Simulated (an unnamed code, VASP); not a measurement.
# HfO2 in two plane-wave programs

One calculation is typed for both programs; each brings its own data sets. How far apart do they land? The cell is taken from a series of runs on this material, whose earlier steps may have relaxed, scaled, displaced or heated it; both programs get it as it stands.

Main program and level: unnamed code; plane waves, with VASP 6.6.1 beside it; PBE with D3(BJ).

### Step 1. The starting structure

Symmetry: P2_1/c, No. 14, monoclinic system. The conventional cell has a = 5.097 Å, b = 5.178 Å, c = 5.272 Å, α = 90.00°, β = 99.62°, γ = 90.00°. Hf has 7 O at 2.04 to 2.23 Å nearest. Nearest to O lie 4 Hf at 2.14 to 2.23 Å. Nearest to O lie 3 Hf at 2.04 to 2.13 Å. Farther neighbours and most contacts between anions are not listed.

As a file:

```cif
data_structure
_symmetry_space_group_name_H-M 'P 1'
_symmetry_Int_Tables_number 1
_cell_length_a 5.0965
_cell_length_b 5.1777
_cell_length_c 5.2716
_cell_angle_alpha 90.000
_cell_angle_beta 99.617
_cell_angle_gamma 90.000
_cell_volume 137.15
loop_
_atom_site_label
_atom_site_type_symbol
_atom_site_fract_x
_atom_site_fract_y
_atom_site_fract_z
_atom_site_occupancy
Hf1 Hf 0.27715 0.04297 0.20817 1
Hf2 Hf 0.72285 0.54297 0.29183 1
Hf3 Hf 0.72285 0.95703 0.79183 1
Hf4 Hf 0.27715 0.45703 0.70817 1
O5 O 0.44716 0.75818 0.47999 1
O6 O 0.55284 0.25818 0.02001 1
O7 O 0.55284 0.24182 0.52001 1
O8 O 0.44716 0.74182 0.97999 1
O9 O 0.07119 0.33727 0.34093 1
O10 O 0.92881 0.83727 0.15907 1
O11 O 0.92881 0.66273 0.65907 1
O12 O 0.07119 0.16273 0.84093 1
```

### Step 2. VASP: relaxation of cell and atoms, PBE with D3(BJ)

The relaxed volume is the usual yardstick between codes: in a stiff, nearly cubic crystal its relative difference is about their pressure difference at one cell divided by the bulk modulus.

Lines of VASP's logs that name or quote its potential files are left out.

The input, INCAR:

```
SYSTEM = HfO2
PREC = Accurate
ENCUT = 600
EDIFF = 1E-07
NELM = 120
ISMEAR = 0
SIGMA = 0.01
LREAL = .FALSE.
ALGO = Normal
GGA = PE
IVDW = 12
NBANDS = 56
LASPH = .TRUE.
LORBIT = 11
LWAVE = .FALSE.
LCHARG = .FALSE.
ISIF = 3
IBRION = 2
NSW = 80
EDIFFG = -0.005
GGA_COMPAT = .FALSE.
NELMIN = 4
EFERMI = MIDGAP
KPAR = 2
```

The input, POSCAR:

```
HfO2
1.0
    5.0964960000      0.0000000000     -0.0125740000
    0.0000000000      5.1776620000      0.0000000000
   -0.8678650000      0.0000000000      5.1996660000
Hf O
4 8
Direct
    0.2771487563      0.0429703600      0.2081735382
    0.7228511456      0.5429703600      0.2918264616
    0.7228512437      0.9570298332      0.7918264618
    0.2771488872      0.4570296400      0.7081737308
    0.4471558824      0.7581815885      0.4799918953
    0.5528442157      0.2581815885      0.0200081050
    0.5528441176      0.2418184115      0.5200081047
    0.4471558170      0.7418186046      0.9799920874
    0.0711882659      0.3372717261      0.3409294215
    0.9288116360      0.8372719193      0.1590705783
    0.9288117341      0.6627282739      0.6590705785
    0.0711883640      0.1627282739      0.8409294217
```

The input, KPOINTS:

```
Automatic mesh
0
Gamma
4 4 4
0 0 0
```

Potentials, in the order of the species: Hf_pv and O (PBE family, release 64).

Started as:

```
$ mpirun -np 2 vasp_std
```

Numbers of over 12 decimals in the logs are rounded to 6 here.

The log of the run:

```text
[banner, memory and clock lines left out]
running    2 mpi-ranks, on    1 nodes
 distrk:  each k-point on    1 cores,    2 groups
 distr:  one band on    1 cores,    1 groups

 POSCAR found type information on POSCAR HfO
 POSCAR found :  2 types and      12 ions
 LDA part: xc-table for (Slater+PW92), standard interpolation
 POSCAR, INCAR and KPOINTS ok, starting setup
 FFT: planning ... GRIDC
 FFT: planning ... GRID_SOFT
 FFT: planning ... GRID
 WAVECAR not read
 entering main loop
       N       E                     dE             d eps       ncg     rms          rms(c)
DAV:   1     0.609885475740E+03    0.60989E+03   -0.54664E+04  3360   0.176E+03
DAV:   2    -0.105145106671E+03   -0.71503E+03   -0.69208E+03  4192   0.433E+02
DAV:   3    -0.143140657068E+03   -0.37996E+02   -0.37833E+02  3936   0.889E+01
DAV:   4    -0.143656988262E+03   -0.51633E+00   -0.51537E+00  4216   0.112E+01
DAV:   5    -0.143664687836E+03   -0.76996E-02   -0.76971E-02  4008   0.130E+00    0.109E+02
DAV:   6    -0.122324062451E+03    0.21341E+02   -0.10993E+02  3768   0.421E+01    0.911E+01
DAV:   7    -0.122095039455E+03    0.22902E+00   -0.55083E+00  4112   0.114E+01    0.537E+01
DAV:   8    -0.122092221542E+03    0.28179E-02   -0.51047E-01  3864   0.407E+00    0.117E+01
DAV:   9    -0.122052286949E+03    0.39935E-01   -0.18175E-01  3832   0.218E+00    0.423E+00
DAV:  10    -0.122051188978E+03    0.10980E-02   -0.15906E-02  4200   0.625E-01    0.507E-01
DAV:  11    -0.122051273258E+03   -0.84280E-04   -0.17452E-03  4048   0.234E-01    0.266E-01
DAV:  12    -0.122051479514E+03   -0.20626E-03   -0.46146E-04  3880   0.105E-01    0.214E-01
DAV:  13    -0.122051473775E+03    0.57384E-05   -0.11380E-04  4080   0.465E-02    0.832E-02
DAV:  14    -0.122051477968E+03   -0.41930E-05   -0.21491E-05  4352   0.232E-02    0.505E-02
DAV:  15    -0.122051479675E+03   -0.17073E-05   -0.25954E-06  4040   0.753E-03    0.130E-02
DAV:  16    -0.122051479241E+03    0.43452E-06   -0.28586E-07  3528   0.250E-03    0.644E-03
DAV:  17    -0.122051479267E+03   -0.25654E-07   -0.25906E-07  3000   0.241E-03
   1 F= -.12478635E+03 E0= -.12478635E+03  d E =-.124786E+03
[...]
2 F= -.12478591E+03 E0= -.12478591E+03  d E =0.443550E-03
[...]
3 F= -.12478760E+03 E0= -.12478760E+03  d E =-.124363E-02
[...]
4 F= -.12478784E+03 E0= -.12478784E+03  d E =-.246733E-03
[...]
5 F= -.12478784E+03 E0= -.12478784E+03  d E =-.246772E-03
[...]
6 F= -.12478795E+03 E0= -.12478795E+03  d E =-.106096E-03
[...]
7 F= -.12478795E+03 E0= -.12478795E+03  d E =-.106816E-03
 curvature:  -0.64 expect dE=-0.220E-04 dE for cont linesearch -0.120E-08
 trial: gam= 0.12795 g(F)=  0.215E-04 g(S)=  0.129E-04 ort =-0.868E-06 (trialstep = 0.878E+00)
 search vector abs. value=  0.407E-04
 bond charge predicted
       N       E                     dE             d eps       ncg     rms          rms(c)
DAV:   1    -0.122060593610E+03   -0.22402E-04   -0.58020E-03  3392   0.393E-01    0.318E-02
DAV:   2    -0.122060605329E+03   -0.11719E-04   -0.16333E-04  4056   0.602E-02    0.195E-02
DAV:   3    -0.122060604417E+03    0.91191E-06   -0.26665E-06  4256   0.842E-03    0.137E-02
DAV:   4    -0.122060603781E+03    0.63600E-06   -0.10366E-06  3888   0.570E-03    0.496E-03
DAV:   5    -0.122060603699E+03    0.81603E-07   -0.26809E-07  2832   0.336E-03
   8 F= -.12478797E+03 E0= -.12478797E+03  d E =-.173660E-04
 trial-energy change:   -0.000017  1 .order   -0.000018   -0.000030   -0.000005
 step:   1.0617(harm=  1.0617)  dis= 0.00046  next Energy=  -124.787969 (dE=-0.182E-04)
 reached required accuracy - stopping structural energy minimisation
```

OUTCAR, selected parts (step 2):

```text
ion  position               nearest neighbor table
   1  0.277  0.043  0.208-   9 2.04  10 2.05  12 2.13   5 2.14   6 2.16   7 2.23   8 2.23   3 3.31
                             4 3.40   4 3.40   2 3.42   2 3.42   3 3.44   3 3.53
   2  0.723  0.543  0.292-  10 2.04   9 2.05  11 2.13   6 2.14   5 2.16   8 2.23   7 2.23   4 3.31
                             3 3.40   3 3.40   1 3.42   1 3.42   4 3.44   4 3.53
   3  0.723  0.957  0.792-  11 2.04  12 2.05  10 2.13   7 2.14   8 2.16   5 2.23   6 2.23   1 3.31
                             2 3.40   2 3.40   4 3.42   4 3.42   1 3.44   1 3.53
   4  0.277  0.457  0.708-  12 2.04  11 2.05   9 2.13   8 2.14   7 2.16   6 2.23   5 2.23   2 3.31
                             1 3.40   1 3.40   3 3.42   3 3.42   2 3.44   2 3.53
   5  0.447  0.758  0.480-   1 2.14   2 2.16   3 2.23   4 2.23
   6  0.553  0.258  0.020-   2 2.14   1 2.16   4 2.23   3 2.23
   7  0.553  0.242  0.520-   3 2.14   4 2.16   1 2.23   2 2.23
   8  0.447  0.742  0.980-   4 2.14   3 2.16   2 2.23   1 2.23
   9  0.071  0.337  0.341-   1 2.04   2 2.05   4 2.13
  10  0.929  0.837  0.159-   2 2.04   1 2.05   3 2.13
  11  0.929  0.663  0.659-   3 2.04   4 2.05   2 2.13
  12  0.071  0.163  0.841-   4 2.04   3 2.05   1 2.13

  LATTYP: Found a simple monoclinic cell.
 ALAT       =     5.0965115112
 B/A-ratio  =     1.0159227520
 C/A-ratio  =     1.0343536376
 COS(beta)  =    -0.1670634452

 Subroutine GETGRP returns: Found  4 space group operations
 (whereof  2 operations were pure point group operations)

The static configuration has the point symmetry S_2 .
 The point group associated with its full space group is C_2h.

 Found     30 irreducible k-points:

   k-points           NKPTS =     30   k-points in BZ     NKDIM =     30   number of bands    NBANDS=     56

   dimension x,y,z NGX =    42 NGY =   42 NGZ =   42
   dimension x,y,z NGXF=    84 NGYF=   84 NGZF=   84

   ENCUT  =  600.0 eV  44.10 Ry    6.64 a.u.  10.18 10.34 10.53*2*pi/ulx,y,z

   NELECT =      88.0000    total number of electrons

 k-points in reciprocal lattice and weights: Automatic mesh
   0.00000000  0.00000000  0.00000000       0.016
   0.25000000  0.00000000  0.00000000       0.031
   0.50000000  0.00000000  0.00000000       0.016
   0.00000000  0.25000000  0.00000000       0.031
   0.25000000  0.25000000  0.00000000       0.062
   0.50000000  0.25000000  0.00000000       0.031
   0.00000000  0.50000000  0.00000000       0.016
   0.25000000  0.50000000  0.00000000       0.031
   0.50000000  0.50000000  0.00000000       0.016
[...]
0.25000000  0.50000000  0.50000000       0.031
   0.50000000  0.50000000  0.50000000       0.016

 Edisp (eV)   -2.72738

 average (electrostatic) potential at core
       1 -37.7498       2 -37.7498       3 -37.7498       4 -37.7498       5 -70.6262
       6 -70.6263       7 -70.6263       8 -70.6262       9 -70.1998      10 -70.1998
      11 -70.1998      12 -70.1998

 E-fermi :   5.1754

 k-point     1 :       0.0000    0.0000    0.0000
  band No.  band energies     occupation
    ...
     40       2.1349      2.00000
     41       2.5437      2.00000
     42       2.6210      2.00000
     43       2.9413      2.00000
     44       3.1563      2.00000
     45       7.6556      0.00000
     46       8.2695      0.00000
     47       8.3729      0.00000
     48       8.6843      0.00000
     49       8.8629      0.00000
    ...

 k-point     2 :       0.2500    0.0000    0.0000
  band No.  band energies     occupation
    ...
     40       2.2054      2.00000
     41       2.4447      2.00000
     42       2.5601      2.00000
     43       2.6238      2.00000
     44       3.1110      2.00000
     45       7.5688      0.00000
     46       7.9654      0.00000
     47       8.3477      0.00000
     48       8.5151      0.00000
     49       9.0474      0.00000
    ...

 k-point     3 :       0.5000    0.0000    0.0000
  band No.  band energies     occupation
    ...
     40       2.2233      2.00000
     41       2.4172      2.00000
     42       2.5251      2.00000
     43       2.7144      2.00000
     44       3.0642      2.00000
     45       7.1945      0.00000
     46       8.2770      0.00000
     47       8.4012      0.00000
     48       8.4334      0.00000
     49       9.0023      0.00000
    ...

 Edisp (eV)   -2.72736

  Total       0.00036     0.00058     0.00552     0.00000     0.00000    -0.00430
  in kB       0.00423     0.00672     0.06429     0.00000     0.00000    -0.05010
  external pressure =        0.03 kB  Pullay stress =        0.00 kB

  energy-cutoff  :      600.00
  volume of cell :      137.51
      direct lattice vectors                 reciprocal lattice vectors
     5.102623144  0.000000000 -0.007873107     0.196027858  0.000000000  0.032552064
     0.000000000  5.180325075  0.000000000     0.000000000  0.193038079  0.000000000
    -0.864102943  0.000000000  5.203610099     0.000296592  0.000000000  0.192223527

 POSITION                                       TOTAL-FORCE (eV/Angst)
 -----------------------------------------------------------------------------------
      1.23250      0.21925      1.07887        -0.000944     -0.001728      0.001076
      3.43808      2.80941      1.51506         0.000944     -0.001728     -0.001076
      3.00602      4.96108      4.11687         0.000944      0.001728     -0.001076
      0.80045      2.37091      3.68068        -0.000944      0.001728      0.001076
      1.86546      3.92797      2.49392         0.000063     -0.000626      0.002095
      2.80511      1.33781      0.10001        -0.000063     -0.000626     -0.002095
      2.37306      1.25236      2.70181        -0.000063      0.000626     -0.002095
      1.43341      3.84252      5.09573         0.000063      0.000626      0.002095
      0.06925      1.74555      1.77245         0.000278      0.000095      0.001855
      4.60132      4.33571      0.82149        -0.000278      0.000095     -0.001855
      4.16927      3.43478      3.42329        -0.000278     -0.000095     -0.001855
     -0.36280      0.84461      4.37425         0.000278     -0.000095      0.001855
 -----------------------------------------------------------------------------------
    total drift:                                0.001088      0.002193     -0.002108

  FREE ENERGIE OF THE ION-ELECTRON SYSTEM (eV)
  ---------------------------------------------------
  free  energy   TOTEN  =      -124.7879678143 eV

  energy  without entropy=     -124.7879678143  energy(sigma->0) =     -124.78796781

 reached required accuracy - stopping structural energy minimisation

 total charge
# of ion       s       p       d       tot
------------------------------------------
    1        0.316   6.636   1.482   8.434
    2        0.316   6.636   1.482   8.434
    3        0.316   6.636   1.482   8.434
    4        0.316   6.636   1.482   8.434
    5        1.554   3.550   0.000   5.105
    6        1.554   3.550   0.000   5.105
    7        1.554   3.550   0.000   5.105
    8        1.554   3.550   0.000   5.105
    9        1.559   3.558   0.000   5.118
   10        1.559   3.558   0.000   5.118
   11        1.559   3.558   0.000   5.118
   12        1.559   3.558   0.000   5.118
--------------------------------------------------
tot         13.719  54.976   5.930  74.624

[... 3 further parts left out ...]
```

CONTCAR:

```
HfO2
   1.00000000000000
     5.1026231435512379    0.0000000000000000   -0.0078731069731716
     0.0000000000000000    5.1803250750324246    0.0000000000000000
    -0.8641029431009529    0.0000000000000000    5.2036100987481744
  Hf              O
     4     8
Direct
     0.2767230765463034    0.0423236498052463    0.2077500609736351
     0.7232768253537009    0.5423236498052462    0.2922499388263685
     0.7232769234536965    0.9576765433947485    0.7922499390263650
     0.2767232074463018    0.4576763501947537    0.7077502535736332
     0.4468646972933465    0.7582473290012972    0.4799441130695732
     0.5531354008066491    0.2582473290012972    0.0200558872304321
     0.5531353027066535    0.2417526709987029    0.5200558869304269
     0.4468646318933517    0.7417528640987028    0.9799443051695694
     0.0712710823025617    0.3369572983395278    0.3407265036848671
     0.9287288195974356    0.8369574915395296    0.1592734961151364
     0.9287289176974384    0.6630427016604722    0.6592734963151330
     0.0712711804025645    0.1630427016604722    0.8407265038848635
```

Harder data sets than Hf_pv exist (the GW ones), and pressures, volumes and forces can shift noticeably with them. The run keeps the 4 symmetry operations of its start, so it cannot find a distortion of lower symmetry.

[end of part 1 of 2]

[Lines on the potential files, build, host, timing and source positions are cut from VASP's logs without a mark.]

[Logs are printed without paths, hosts, clocks, repeated set-up lines and the standing remarks that a program may print on its own settings, such as how far it seeks lower states.]

[Hosts, paths, dates, database ids (printed as entryN), source tags and the programs' standing remarks are cut or masked in the printed files.]

[VASP runs that did not converge can be left out without a line of their own.]
